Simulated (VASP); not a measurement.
# Zn2Re: a set of VASP runs, part 4 of 4

Several runs on Zn2Re, each with its own level, job or cell. The cell is invented: other elements were put on sites of a known structure type. It may not be a known or stable phase. Left out of this account: 1 further run (relaxation: it ended without a result to show).

VASP 6.6.1, plane waves and PAW; the level of theory is named at each step.

So far, pressure (GPa): step 2 (rough relaxation of the start cell, PBE) 0.144; step 3 (second relaxation, PBE) 0.0925; step 4 (reference run, PBE) 0.0818; step 5 (self-consistent run (r2SCAN + SOC, through ASE)) -2.09.

## Step 6: Relaxing cell and atoms (BLYP + D3, through ASE)

This step: BLYP with D3, spin-polarised from a ferromagnetic start; plane waves and PAW (Zn, Re); invented cell (VASP 6.6.1).

System of this step: Zn2Re. It takes space group Fm-3m (No. 225, cubic). The conventional cell has a = 5.958 Å, b = 5.958 Å, c = 5.958 Å, α = 90.00°, β = 90.00°, γ = 90.00°. Nearest to Zn lie 4 Re at 2.58 Å. Nearest to Re lie 8 Zn at 2.58 Å. Farther neighbours are not listed.

Properties are meant for the cell that this level of theory prefers, so cell and atoms are relaxed first (ISIF = 3) until forces and stress are small; EDIFFG sets the threshold. BLYP comes from molecular chemistry and underbinds dense solids. A dispersion term adds the long-range attraction that semilocal functionals lack. D3 makes the C6 coefficients depend on coordination; zero damping switches the term off at short range.

The input, run.py:

```python
import numpy as np
from ase.calculators.vasp import Vasp
from ase import Atoms

atoms = Atoms(['Zn', 'Zn', 'Re'],
              cell=[[-0.0, 2.97922574, 2.97922574], [2.97922574, -0.0, 2.97922574], [2.97922574, 2.97922574, -0.0]],
              scaled_positions=[[0.25, 0.25, 0.25], [0.75, 0.75, 0.75], [0.0, 0.0, 0.0]],
              pbc=True)

calc = Vasp(
    xc='blyp',
    pp='PBE',
    prec='Accurate',
    encut=400,
    ediff=1e-06,
    nelm=100,
    ismear=1,
    sigma=0.2,
    lreal=False,
    algo='Normal',
    ivdw=11,
    vdw_s6=1.0,
    vdw_s8=1.682,
    vdw_sr=1.094,
    nbands=23,
    ispin=2,
    lmaxmix=4,
    lorbit=11,
    lwave=False,
    lcharg=False,
    ibrion=2,
    nsw=60,
    isif=3,
    ediffg=-0.01,
    pp_version='64',
    setups={'Zn': '', 'Re': ''},
    kpts=(7, 7, 7),
    gamma=True,
    txt='vasp.out',
    custom={'VDW_SR8': '1'},
    magmom=[0.0, 0.0, 1.0],
)
atoms.calc = calc

print("energy (eV):", round(atoms.get_potential_energy(), 6))
print("Fermi level (eV):", round(calc.get_fermi_level(), 4))
print("forces (eV/A):")
print(np.round(atoms.get_forces(), 4))
print("stress (GPa, Voigt, tension positive):", np.round(atoms.get_stress() * 160.21766, 3))
print("magnetic moment (muB):", round(atoms.get_magnetic_moment(), 3))
print("cell (A, degrees):", np.round(atoms.cell.cellpar(), 4))
print("volume (A^3):", round(atoms.get_volume(), 4))
print("positions:")
print(np.round(atoms.get_scaled_positions(), 5))
```

Potentials, in the order of the species: Zn and Re (PBE family, release 64).

Command:

```sh
> export ASE_VASP_COMMAND="mpirun -np 1 vasp_std"
> python run.py
```

Output:

```text
energy (eV): -11.333894
Fermi level (eV): 3.2697
forces (eV/A):
[[ 0.  0.  0.]
 [-0. -0. -0.]
 [ 0.  0.  0.]]
stress (GPa, Voigt, tension positive): [-0.045 -0.045 -0.045 -0.    -0.    -0.   ]
magnetic moment (muB): 1.569
cell (A, degrees): [ 4.2089  4.2089  4.2089 60.     60.     60.    ]
volume (A^3): 52.7209
positions:
[[0.25 0.25 0.25]
 [0.75 0.75 0.75]
 [0.   0.   0.  ]]
```

It took 40 s on 1 MPI rank of Intel Xeon Platinum 8488C (Sapphire Rapids), shared host; peak memory 0.19 GiB.

ASE turned this into the INCAR:

```
AGGAC = 1.000000
AGGAX = 1.000000
ALDAC = 0.000000
ENCUT = 400.000000
SIGMA = 0.200000
VDW_S6 = 1.000000
VDW_S8 = 1.682000
VDW_SR = 1.094000
ALDAX = 1.000000
EDIFF = 1.00e-06
EDIFFG = -1.00e-02
ALGO = Normal
GGA = B5
PREC = Accurate
IBRION = 2
ISIF = 3
ISMEAR = 1
ISPIN = 2
LMAXMIX = 4
LORBIT = 11
NBANDS = 23
NELM = 100
NSW = 60
IVDW = 11
MAGMOM = 2*0.0000 1*1.0000
LCHARG = .FALSE.
LWAVE = .FALSE.
LREAL = .FALSE.
VDW_SR8 = 1  # <Custom ASE key>
```

ASE turned this into the KPOINTS:

```
KPOINTS created by Atomic Simulation Environment
0
Gamma
7 7 7
0 0 0
```

vasp.out:

```text
[banner, memory and clock lines left out]
running    1 mpi-ranks, on    1 nodes
 distrk:  each k-point on    1 cores,    1 groups
 distr:  one band on    1 cores,    1 groups

 POSCAR found type information on POSCAR ZnRe
 POSCAR found :  2 types and       3 ions
 [... a notice as in an earlier step ...]

 LDA part: xc-table for (Slater(with rela. corr.)+VWN5), standard interpolation
 POSCAR, INCAR and KPOINTS ok, starting setup
 FFT: planning ... GRIDC
 FFT: planning ... GRID_SOFT
 FFT: planning ... GRID
 WAVECAR not read
 entering main loop
       N       E                     dE             d eps       ncg     rms          rms(c)
DAV:   1     0.132729420713E+03    0.13273E+03   -0.13339E+04  2760   0.163E+03
DAV:   2    -0.254371802725E+01   -0.13527E+03   -0.12734E+03  2788   0.377E+02
DAV:   3    -0.958855978627E+01   -0.70448E+01   -0.69440E+01  2799   0.815E+01
DAV:   4    -0.964792074197E+01   -0.59361E-01   -0.59166E-01  2294   0.646E+00
DAV:   5    -0.964917379146E+01   -0.12530E-02   -0.12526E-02  2680   0.843E-01    0.238E+01
DAV:   6    -0.918649334188E+01    0.46268E+00   -0.16240E+00  2899   0.259E+01    0.928E+00
DAV:   7    -0.917490946036E+01    0.11584E-01   -0.98230E-02  2601   0.331E+00    0.457E+00
DAV:   8    -0.917214854124E+01    0.27609E-02   -0.10318E-02  3011   0.929E-01    0.143E+00
DAV:   9    -0.917203374941E+01    0.11479E-03   -0.15318E-03  2757   0.400E-01    0.141E-01
DAV:  10    -0.917206880943E+01   -0.35060E-04   -0.18171E-04  2921   0.204E-01    0.790E-02
DAV:  11    -0.917209859967E+01   -0.29790E-04   -0.53131E-05  2336   0.627E-02    0.358E-02
DAV:  12    -0.917210234558E+01   -0.37459E-05   -0.50976E-06  2501   0.241E-02    0.847E-03
DAV:  13    -0.917210257514E+01   -0.22956E-06   -0.38507E-07  1221   0.128E-02
   1 F= -.11335070E+02 E0= -.11333938E+02  d E =-.113351E+02  mag=     1.5812
 curvature:   0.00 expect dE= 0.000E+00 dE for cont linesearch  0.000E+00
 trial: gam= 0.00000 g(F)=  0.130E-45 g(S)=  0.202E-03 ort = 0.000E+00 (trialstep = 0.100E+01)
 search vector abs. value=  0.202E-03
 bond charge predicted
       N       E                     dE             d eps       ncg     rms          rms(c)
DAV:   1    -0.916749510996E+01    0.46072E-02   -0.55421E-02  2181   0.626E+00    0.609E-01
DAV:   2    -0.916415920590E+01    0.33359E-02   -0.14326E-02  2734   0.253E+00    0.178E-01
DAV:   3    -0.916385471126E+01    0.30449E-03   -0.66680E-04  3317   0.561E-01    0.108E-01
DAV:   4    -0.916378066824E+01    0.74043E-04   -0.45080E-05  3348   0.145E-01    0.653E-02
DAV:   5    -0.916373035609E+01    0.50312E-04   -0.19522E-05  3306   0.717E-02    0.259E-02
DAV:   6    -0.916373055402E+01   -0.19793E-06   -0.57141E-06  1822   0.199E-02
   2 F= -.11335095E+02 E0= -.11333894E+02  d E =-.249020E-04  mag=     1.5682
 trial-energy change:   -0.000025  1 .order   -0.000078   -0.000202    0.000046
 step:   0.4934(harm=  0.8142)  dis= 0.00000  next Energy=   -11.335113 (dE=-0.435E-04)
 reached required accuracy - stopping structural energy minimisation
```

Parts of OUTCAR (step 6):

```text
   k-points           NKPTS =     20   k-points in BZ     NKDIM =     20   number of bands    NBANDS=     23

   NELECT =      31.0000    total number of electrons

 Edisp (eV)   -2.16297

 E-fermi :   3.2697

 spin component 1
 k-point     1 :       0.0000    0.0000    0.0000
  band No.  band energies     occupation
    ...
     12       0.8222      1.00000
     13       0.8222      1.00000
     14       0.8222      1.00000
     15       2.7391      1.00057
     16       2.7391      1.00057
     17       7.0020     -0.00000
     18      11.1903      0.00000
     19      11.1903      0.00000
     20      11.1903      0.00000
     21      11.7324      0.00000
    ...

 k-point     2 :       0.1429    0.0000    0.0000
  band No.  band energies     occupation
    ...
     12       0.4460      1.00000
     13       0.9841      1.00000
     14       0.9841      1.00000
     15       2.6522      1.00006
     16       2.6522      1.00006
     17       7.3603      0.00000
     18       8.5344      0.00000
     19      10.0918      0.00000
     20      10.0918      0.00000
     21      11.2396      0.00000
    ...

 Edisp (eV)   -2.17136

  Total       0.01478     0.01478     0.01478     0.00000    -0.00000     0.00000
  in kB       0.44901     0.44901     0.44901     0.00000    -0.00000     0.00000
  external pressure =        0.45 kB  Pullay stress =        0.00 kB

 POSITION                                       TOTAL-FORCE (eV/Angst)
 -----------------------------------------------------------------------------------
      1.48806      1.48806      1.48806         0.000000      0.000000      0.000000
      4.46419      4.46419      4.46419        -0.000000     -0.000000     -0.000000
      2.97612      5.95225      2.97612         0.000000      0.000000      0.000000
 -----------------------------------------------------------------------------------
    total drift:                                0.000000      0.000000      0.000000

  FREE ENERGIE OF THE ION-ELECTRON SYSTEM (eV)
  ---------------------------------------------------
  free  energy   TOTEN  =       -11.3350948548 eV

  energy  without entropy=      -11.3314929617  energy(sigma->0) =      -11.33389422

 magnetization (x)
# of ion       s       p       d       tot
------------------------------------------
    1       -0.017  -0.011   0.037   0.009
    2       -0.017  -0.011   0.037   0.009
    3        0.034  -0.000   1.484   1.518
--------------------------------------------------
tot          0.000  -0.022   1.558   1.536

[... 5 parts as in an earlier step ...]

[... 17 further parts left out ...]
```

CONTCAR:

```
Zn Re
   1.00000000000000
     0.0000000000000000    2.9761240805296119    2.9761240805296119
     2.9761240805296119    0.0000000000000000    2.9761240805296119
     2.9761240805296119    2.9761240805296119    0.0000000000000000
  Zn              Re
     2     1
Direct
     0.2500000000000000    0.2500000000000000    0.2500000000000000
     0.7500000000000000    0.7500000000000000    0.7500000000000000
     1.0000000000000000    0.0000000000000000    1.0000000000000000
```

Dispersion corrections of this kind ignore metallic screening and tend to overbind metals.

The steps of the relaxation:

```
step  energy less that of the first step (eV)  largest force (eV/Å)  pressure (GPa)  volume (Å³)
   1                                   0.0000                0.0000           -0.20        52.89
   2                                   0.0000                0.0000            0.04        52.72
```

```
conventional cell, symmetrised  before  after  change
                         a (Å)   5.958  5.952  -0.1 %
                         b (Å)   5.958  5.952  -0.1 %
                         c (Å)   5.958  5.952  -0.1 %
              volume (Å³/atom)   17.63  17.57  -0.3 %
```

Final coordinates:

```
Zn Re
1.0
     0.00000    2.97612    2.97612
     2.97612    0.00000    2.97612
     2.97612    2.97612    0.00000
Zn Re
2 1
Direct
  0.25000 0.25000 0.25000
  0.75000 0.75000 0.75000
  0.00000 0.00000 0.00000
```

This step gave:

* electrons: 31
* bands: 23
* irreducible k-points: 20
* free energy (TOTEN): -11.34 eV
* energy at zero smearing: -11.33 eV
* Fermi energy: 3.270 eV
* pressure: 0.04490 GPa
* moment of the cell, from the last line of the log: 1.568 μB
* SCF cycles over all ionic steps: 19

Spin moment in the PAW sphere by atom:

```
atom  spin moment in the PAW sphere (μB)
 Zn1                                0.01
 Zn2                                0.01
 Re3                                1.52
```

It ends with forces that vanish by symmetry and a pressure of 0.04 GPa.

## Step 7: Bands along the symmetry lines (PBE + SOC), changed input

This step: PBE, spin-orbit coupling; plane waves and PAW (Zn, Re); invented cell (VASP 6.6.1).

Levels along the symmetry lines show where the bands peak and cross; KPOINTS_OPT computes them in the converged potential. Some settings are moved from the usual, to see what they do.

The input, INCAR:

```
SYSTEM = Zn2Re
PREC = Accurate
ENCUT = 400
EDIFF = 1E-06
NELM = 100
ISMEAR = -1
SIGMA = 0.05
LREAL = .FALSE.
ALGO = Normal
GGA = PE
LNONCOLLINEAR = .TRUE.
MAGMOM = 0 0 0 0 0 0 0 0 0
NBANDS = 42
GGA_COMPAT = .FALSE.
LASPH = .TRUE.
LSORBIT = .TRUE.
LMAXMIX = 4
LORBIT = 11
LWAVE = .FALSE.
LCHARG = .FALSE.
NELECT = 30.5
```

The input, POSCAR:

```
Zn2Re
1.0
    0.0000000000      2.9792257372      2.9792257372
    2.9792257372      0.0000000000      2.9792257372
    2.9792257372      2.9792257372      0.0000000000
Zn Re
2 1
Direct
    0.2500000000      0.2500000000      0.2500000000
    0.7500000000      0.7500000000      0.7500000000
    0.0000000000      0.0000000000      0.0000000000
```

The input, KPOINTS:

```
Automatic mesh
0
Monkhorst-Pack
5 5 5
0 0 0
```

The input, KPOINTS_OPT:

```
Line mode
16
Line-mode
Reciprocal
  0.00000000   0.00000000   0.00000000 GAMMA
  0.50000000   0.00000000   0.50000000 X

  0.50000000   0.00000000   0.50000000 X
  0.50000000   0.25000000   0.75000000 W

  0.50000000   0.25000000   0.75000000 W
  0.37500000   0.37500000   0.75000000 K

  0.37500000   0.37500000   0.75000000 K
  0.00000000   0.00000000   0.00000000 GAMMA

  0.00000000   0.00000000   0.00000000 GAMMA
  0.50000000   0.50000000   0.50000000 L

  0.50000000   0.50000000   0.50000000 L
  0.62500000   0.25000000   0.62500000 U

  0.62500000   0.25000000   0.62500000 U
  0.50000000   0.25000000   0.75000000 W

  0.50000000   0.25000000   0.75000000 W
  0.50000000   0.50000000   0.50000000 L

  0.50000000   0.50000000   0.50000000 L
  0.37500000   0.37500000   0.75000000 K

  0.62500000   0.25000000   0.62500000 U
  0.50000000   0.00000000   0.50000000 X
```

Command:

```sh
> mpirun -np 1 vasp_ncl
```

Output:

```text
[... set-up lines as in an earlier step ...]
 entering main loop
       N       E                     dE             d eps       ncg     rms          rms(c)
DAV:   1     0.183877233086E+03    0.18388E+03   -0.12210E+04  1352   0.174E+03
DAV:   2     0.283298925033E+01   -0.18104E+03   -0.16997E+03  1316   0.577E+02
DAV:   3    -0.136843467376E+02   -0.16517E+02   -0.15927E+02  1390   0.153E+02
DAV:   4    -0.141138175024E+02   -0.42947E+00   -0.42529E+00  1384   0.217E+01
DAV:   5    -0.141223349318E+02   -0.85174E-02   -0.84950E-02  1352   0.385E+00BRMIX: very serious problems
 the old and the new charge density differ
 old charge density:    31.00000 new   30.50000
    0.199E+01
DAV:   6    -0.132707750116E+02    0.85156E+00   -0.33804E+00  1454   0.356E+01    0.814E+00
DAV:   7    -0.132460291407E+02    0.24746E-01   -0.17399E-01  1464   0.649E+00    0.580E+00
DAV:   8    -0.132374810575E+02    0.85481E-02   -0.13492E-02  1144   0.165E+00    0.246E+00
DAV:   9    -0.132339298111E+02    0.35512E-02   -0.27351E-03  1568   0.859E-01    0.140E-01
DAV:  10    -0.132338999746E+02    0.29837E-04   -0.28516E-04  1362   0.297E-01    0.544E-02
DAV:  11    -0.132339213940E+02   -0.21419E-04   -0.68659E-05  1456   0.122E-01    0.308E-02
DAV:  12    -0.132339246291E+02   -0.32351E-05   -0.27789E-06   942   0.230E-02    0.969E-03
DAV:  13    -0.132339243729E+02    0.25620E-06   -0.33486E-06   880   0.273E-02
   1 F= -.13233924E+02 E0= -.13213551E+02  d E =-.407477E-01  mag=    -0.0000    -0.0000    -0.0000
 Start KPOINTS_OPT (optional k-point list driver)
k-point batch [1-10\160]
       N       E                     dE             ncg
DAV:   1     0.117691109316E+04   -0.31389E+03     1370
DAV:   2    -0.660597424257E+03   -0.18375E+04     1308
DAV:   3    -0.828958062004E+03   -0.16836E+03     1396
DAV:   4    -0.833121300702E+03   -0.41632E+01     1384
DAV:   5    -0.833200899969E+03   -0.79599E-01     1406
DAV:   6    -0.833204574683E+03   -0.36747E-02     1188
DAV:   7    -0.833204827493E+03   -0.25281E-03     1398
DAV:   8    -0.833204850864E+03   -0.23371E-04     1064
DAV:   9    -0.833204853872E+03   -0.30087E-05     1008
DAV:  10    -0.833204854056E+03   -0.18353E-06      604
[...]
k-point batch [151-160\160]
       N       E                     dE             ncg
DAV:   1     0.113564951739E+04   -0.78162E+04     1378
DAV:   2    -0.618730009789E+03   -0.17544E+04     1334
DAV:   3    -0.773473731009E+03   -0.15474E+03     1326
DAV:   4    -0.777570479679E+03   -0.40967E+01     1376
DAV:   5    -0.777657166397E+03   -0.86687E-01     1328
DAV:   6    -0.777662004978E+03   -0.48386E-02     1338
DAV:   7    -0.777662434642E+03   -0.42966E-03     1240
DAV:   8    -0.777662484927E+03   -0.50285E-04     1252
DAV:   9    -0.777662490445E+03   -0.55176E-05     1032
DAV:  10    -0.777662490935E+03   -0.49002E-06      744
```

Wall time 4.8 min (1 MPI rank); peak memory 0.25 GiB.

OUTCAR, selected parts (step 7):

```text
NELECT = 30.5

 ion  position               nearest neighbor table
   1  0.250  0.250  0.250-   3 2.58   3 2.58   3 2.58   3 2.58   2 2.98   2 2.98   2 2.98   2 2.98
                             2 2.98   2 2.98
   2  0.750  0.750  0.750-   3 2.58   3 2.58   3 2.58   3 2.58   1 2.98   1 2.98   1 2.98   1 2.98
                             1 2.98   1 2.98
   3  0.000  0.000  0.000-   2 2.58   2 2.58   2 2.58   1 2.58   2 2.58   1 2.58   1 2.58   1 2.58

   k-points           NKPTS =     10   k-points in BZ     NKDIM =     10   number of bands    NBANDS=     42

 E-fermi :   2.3705

 k-point     1 :       0.0000    0.0000    0.0000
  band No.  band energies     occupation
    ...
     24       0.2494      1.00000
     25       0.2494      1.00000
     26       0.2494      1.00000
     27       0.5641      1.00000
     28       0.5641      1.00000
     29       2.5350      0.03588
     30       2.5350      0.03588
     31       2.5350      0.03588
     32       2.5350      0.03588
     33       6.7933      0.00000
    ...

  Total       -3.3318650     -3.3318650     -3.3318650      0.0000000     -0.0000000      0.0000000
  in kB     -100.9387113   -100.9387113   -100.9387113      0.0000000     -0.0000000      0.0000000
  external PRESSURE =    -100.9387113 kB  Pullay stress =       0.0000000 kB

 POSITION                                       TOTAL-FORCE (eV/Angst)
 -----------------------------------------------------------------------------------
      1.48961      1.48961      1.48961         0.000000      0.000000      0.000000
      4.46884      4.46884      4.46884        -0.000000     -0.000000     -0.000000
      0.00000      0.00000      0.00000        -0.000000      0.000000     -0.000000
 -----------------------------------------------------------------------------------
    total drift:                                0.000000      0.000000      0.000000

  FREE ENERGIE OF THE ION-ELECTRON SYSTEM (eV)
  ---------------------------------------------------
  free  energy   TOTEN  =       -13.2339243729 eV

  energy  without entropy=      -13.1931767038  energy(sigma->0) =      -13.21355054

 Spin-Orbit-Coupling matrix elements
 Ion:    1  E_soc:     -0.0078102
 Ion:    2  E_soc:     -0.0078102
 Ion:    3  E_soc:     -0.7552062

 magnetization (x)
# of ion       s       p       d       tot
------------------------------------------
    1        0.000  -0.000  -0.000  -0.000
    2        0.000   0.000  -0.000  -0.000
    3        0.000  -0.000   0.000   0.000
--------------------------------------------------
tot          0.000  -0.000  -0.000  -0.000

 magnetization (y)
# of ion       s       p       d       tot
------------------------------------------
    1        0.000  -0.000   0.000  -0.000
    2       -0.000   0.000   0.000   0.000
    3        0.000   0.000   0.000   0.000
--------------------------------------------------
tot         -0.000   0.000   0.000   0.000

 magnetization (z)
# of ion       s       p       d       tot
------------------------------------------
    1       -0.000   0.000  -0.000  -0.000
    2        0.000   0.000   0.000   0.000
    3        0.000   0.000   0.000   0.000
--------------------------------------------------
tot         -0.000   0.000  -0.000   0.000

[... 6 parts as in an earlier step ...]

[... 9 further parts left out ...]
```

The run converged; its settings lie outside those of the reference runs, so its numbers are set aside.

Settings moved from the usual: NELECT = 30.5.

NELECT differs from the neutral count, so the cell is charged against a uniform background: another system, not a numerical setting.

## Step 8: Summary of results

| Item | Value |
| --- | --- |
| pressure (PBE, 7×7×7 mesh) | 0.0818 GPa |
| pressure (r2SCAN + SOC, 3×3×3 mesh) | -2.09 GPa |
| relaxed volume (BLYP + D3, 7×7×7 mesh, ferromagnetic start) | 17.57 Å³/atom |
| relaxed conventional cell a, b, c (BLYP + D3, 7×7×7 mesh, ferromagnetic start) | 5.952, 5.952, 5.952 Å |
| space group after relaxing, within 0.02 Å (held by the run) (BLYP + D3, 7×7×7 mesh, ferromagnetic start) | Fm-3m (No. 225) |

What this shows: Total energies from different functionals or data sets have different zeros and can't be compared. Rough relaxation of the start cell: The cell grew by 24.4 % in volume. Self-consistent run (r2SCAN + SOC, through ASE): Of the on-site spin-orbit energy by atom, the largest in size is -0.782 eV, on Re9; means by element: Zn -0.009, Re -0.782. Relaxing cell and atoms (BLYP + D3, through ASE): The cell shrank by 0.3 % in volume. Relaxing cell and atoms (BLYP + D3, through ASE): Of the spin moment in the PAW sphere by atom, the largest in size is 1.52 μB, on Re3. The k-sampling is coarse for a metal, so the Fermi level, moments, pressures and the shape of the cell carry errors. With an odd electron count and no spin the cell is a metal by construction. No search among competing phases was made. All values are for a static lattice at zero temperature.

[Lines on the potential files, build, host, timing and source positions are cut from VASP's logs without a mark.]

[Logs are printed without paths, hosts, clocks, repeated set-up lines and the standing remarks that a program may print on its own settings, such as how far it seeks lower states.]

[Hosts, paths, dates, database ids (printed as entryN), source tags and the programs' standing remarks are cut or masked in the printed files.]

[A measured line is paired with the nearest computed mode of its activity, which favours agreement.]

[In band tables of VASP the shares of atoms and orbitals are scaled to a sum of 1 inside the atoms' spheres.]
